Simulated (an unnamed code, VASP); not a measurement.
# Sn: VASP beside the unnamed code, part 2 of 2

One calculation is typed for both programs; each brings its own data sets. How far apart do they land? The structure shown is the start of the unnamed-code relaxation below; VASP solves that cell, so the two are compared at the walk's first step.

VASP 6.6.1 and the unnamed code.

So far. Step 3 (VASP: single point, LDA, start cell, pair 1): The run ends at a pressure of 0.92 GPa, with forces up to 0.099 eV/Å.

**6. VASP: single point, LDA, start cell, pair 2 (continued)**

Level of this step: LDA; plane waves and PAW (Sn_d) (VASP).

Numbers of over 12 decimals in the logs are rounded to 6 here.

Parts of OUTCAR (step 6):

```text
  Total        0.6329917      0.6329917      0.1690130      0.6400126     -0.0000000     -0.0000000
  in kB       15.3217185     15.3217185      4.0910011     15.4916609     -0.0000006     -0.0000006
  external PRESSURE =      11.5781460 kB  Pullay stress =       0.0000000 kB

 POSITION                                       TOTAL-FORCE (eV/Angst)
 -----------------------------------------------------------------------------------
      3.10726      3.10726      3.26245         0.000000      0.000000     -0.102442
      4.66089      4.66089      4.94211        -0.000000     -0.000000      0.102442
 -----------------------------------------------------------------------------------
    total drift:                               -0.000268     -0.000268     -0.000120

  FREE ENERGIE OF THE ION-ELECTRON SYSTEM (eV)
  ---------------------------------------------------
  free  energy   TOTEN  =        -8.9191795197 eV

  energy  without entropy=       -8.9194193035  energy(sigma->0) =       -8.91925945

[... 1 part as in an earlier step ...]

[... 2 further parts left out ...]
[key lines of the parts left out:]
E-fermi :   5.7222
```

The run ends at a pressure of 1.16 GPa, with forces up to 0.10 eV/Å.

**7. Differences**

Forces (eV/Å; atoms numbered as in POSCAR):

| atom | unnamed code x, y, z | VASP x, y, z |
| --- | --- | --- |
| Sn1 | 0.000, 0.000, -0.101 | 0.000, 0.000, -0.102 |
| Sn2 | 0.000, 0.000, 0.101 | 0.000, 0.000, 0.102 |

The forces differ by 0.8 meV/Å r.m.s., which is 1.4 % of the r.m.s. force of 0.059 eV/Å (both taken over all components).

**8. The unnamed code: relaxation, LDA**

The two programs are compared at the cell with which this relaxation starts, whose forces are those of its first step. The cell compared in this pair holds 66.83 Å³, against 66.19 Å³ for the pair before.

The structure compared here is the start of the unnamed-code relaxation; VASP solves that cell, so the two are compared at the walk's first step.

input.yaml reads:

```yaml
crystal:
  lattice:
    - [-0.0338696244, 3.2058648112, 3.2516703263]
    - [3.2058648112, -0.0338696244, 3.2516703263]
    - [3.1719951869, 3.1719951869, 0.0]
  atoms:
    - { symbol: Sn, position: [0.4990009127, 0.4990009127, 0.5009990873] }
    - { symbol: Sn, position: [0.7509990873, 0.7509990873, 0.7490009127] }
  conventional_axes: [[0, 0, 1], [1, -1, 0], [1, 1, -1]]
kpoints:
  mp_grid: { grid: [12, 12, 12] }
hamiltonian:
  xc: lda
  pseudopotentials: { kind: paw, paw: { folder: soft_1 }, xc_functional: pbe }
scf:
  occupations: { method: methfessel_paxton, width: 0.2 }
output:
  forces: true
  stress: true
  eigenvalues: true
relax:
  adjacent_minimum: "off"
  f_tol: 0.001
  max_steps: 60
  cell: { stress_tol: 0.01, fix: [a, angles] }
```

Launch:

```console
$ dft run input.yaml --threads 4 --pin off --max-ram 10240MiB --backend cpu --events-out ev --progress --plain --runs-dir out
```

Log:

```text
[...]
Crystal: 2 atoms, lattice volume = 66.831 Å³
Basis set: ecut = 420 eV, 1311 PW (Γ)
Bands: 18, of which v1, the nominal top of the filled ones, is band 14 counted from 1 (13 counted from 0)
Symmetry: 8 space group operations
[...]
k-points: 280 of 1728
[...]
k-point 279: bands = [... 10 lower, 0.0513, 0.1078, 5.2067, 5.4343, 8.4272, 8.7444, 15.4409, 15.5574]
--- Relaxed structure (5 steps of the walk, 4 accepted, 1 SCFs on fresh bases) ---
[...]
cell:  # Å, volume = 67.2013 Å³
    - [-0.035368, 3.207363, 3.266661]
    - [3.207363, -0.035368, 3.266661]
    - [3.1719951869, 3.1719951869, 4.8774734903038686e-11]
  atoms:
    - { symbol: Sn, position: [0.498013, 0.498013, 0.501987] }
    - { symbol: Sn, position: [0.751987, 0.751987, 0.748013] }
[key lines of the parts left out:]
SCF converged after 6 iterations
Free energy (F): -11759.144103 eV
Fermi energy:    7.750035 eV
P = ⅓ Tr σ = 0.4075 GPa (4.075 kbar)
```

Wall time 30 s (4 threads of Arm Neoverse V1, shared host); peak memory 0.56 GiB.

**9. VASP: single point, LDA, start cell, pair 3**

The same cell, functional (in two slightly different forms), mesh and smearing now go to VASP, with its own data sets.

INCAR reads:

```
SYSTEM = Sn
PREC = Accurate
ENCUT = 400
EDIFF = 1E-06
NELM = 120
ISMEAR = 1
SIGMA = 0.2
LREAL = .FALSE.
ALGO = Normal
GGA = CA
NBANDS = 20
LORBIT = 11
LWAVE = .FALSE.
LCHARG = .FALSE.
ISIF = 2
LASPH = .TRUE.
GGA_COMPAT = .FALSE.
KPAR = 2
```

POSCAR reads:

```
Sn
1.0
   -0.0338700000      3.2058650000      3.2516700000
    3.2058650000     -0.0338700000      3.2516700000
    3.1719950000      3.1719950000      0.0000000000
Sn
2
Direct
    0.4990009749      0.4990009749      0.5009990251
    0.7509991789      0.7509991789      0.7490009787
```

KPOINTS reads:

```
Automatic mesh
0
Gamma
12 12 12
0 0 0
```

PAW data sets: Sn_d (LDA family, release 64).

Launch:

```console
$ mpirun -np 2 vasp_std
```

Log:

```text
[... set-up lines as in an earlier step ...]
 entering main loop
       N       E                     dE             d eps       ncg     rms          rms(c)
DAV:   1     0.209008624742E+03    0.20901E+03   -0.13272E+04 11324   0.178E+03
DAV:   2     0.130048416909E+02   -0.19600E+03   -0.19249E+03 11256   0.407E+02
DAV:   3    -0.838639310373E+01   -0.21391E+02   -0.21287E+02 12860   0.137E+02
DAV:   4    -0.904747734506E+01   -0.66108E+00   -0.66074E+00 12644   0.275E+01
[...]
DAV:   9    -0.893580325102E+01   -0.81437E-04   -0.18682E-04 14416   0.102E-01    0.159E-02
DAV:  10    -0.893580413887E+01   -0.88784E-06   -0.15105E-05 14600   0.424E-02    0.385E-03
DAV:  11    -0.893580444624E+01   -0.30737E-06   -0.12535E-06  9852   0.755E-03
   1 F= -.89358044E+01 E0= -.89357002E+01  d E =-.312700E-03
```

Parts of OUTCAR (step 9):

```text
  Total        0.3554198      0.3554198      0.1605620      0.3575054      0.0000000      0.0000000
  in kB        8.5206713      8.5206713      3.8492384      8.5706686      0.0000000      0.0000000
  external PRESSURE =       6.9635270 kB  Pullay stress =       0.0000000 kB

 POSITION                                       TOTAL-FORCE (eV/Angst)
 -----------------------------------------------------------------------------------
      3.17199      3.17199      3.24517        -0.000000     -0.000000     -0.095913
      4.75799      4.75799      4.88400         0.000000      0.000000      0.095913
 -----------------------------------------------------------------------------------
    total drift:                                0.000001      0.000001      0.000245

  FREE ENERGIE OF THE ION-ELECTRON SYSTEM (eV)
  ---------------------------------------------------
  free  energy   TOTEN  =        -8.9358044462 eV

  energy  without entropy=       -8.9354917466  energy(sigma->0) =       -8.93570021

[... 1 part as in an earlier step ...]

[... 2 further parts left out ...]
[key lines of the parts left out:]
E-fermi :   5.6014
```

The run ends at a pressure of 0.70 GPa, with forces up to 0.096 eV/Å.

**10. Comparison**

Forces (eV/Å; atoms numbered as in POSCAR):

| atom | unnamed code x, y, z | VASP x, y, z |
| --- | --- | --- |
| Sn1 | 0.000, 0.000, -0.095 | 0.000, 0.000, -0.096 |
| Sn2 | 0.000, 0.000, 0.095 | 0.000, 0.000, 0.096 |

The forces differ by 0.5 meV/Å r.m.s., which is 0.9 % of the r.m.s. force of 0.055 eV/Å (both taken over all components).

**11. Results**

* r.m.s. force difference (single point, LDA, start cell, pair 1): 0.76 meV/Å
* r.m.s. force difference (single point, LDA, start cell, pair 2): 0.81 meV/Å
* r.m.s. force difference (single point, LDA, start cell, pair 3): 0.5 meV/Å

What this shows: The r.m.s. force difference is 0.81 meV/Å (single point, LDA, start cell, pair 2), within the 12 meV/Å picked in this series as the mark of a large difference. 3 further pairs of this series are not shown here. Such differences can come from data sets, numerical settings and the points named under the comparisons, not from the functional's error against experiment.

[Lines on the potential files, build, host, timing and source positions are cut from VASP's logs without a mark.]

[Logs are printed without paths, hosts, clocks, repeated set-up lines and the standing remarks that a program may print on its own settings, such as how far it seeks lower states.]

[Hosts, paths, dates, database ids (printed as entryN), source tags and the programs' standing remarks are cut or masked in the printed files.]

[VASP runs that did not converge can be left out without a line of their own.]
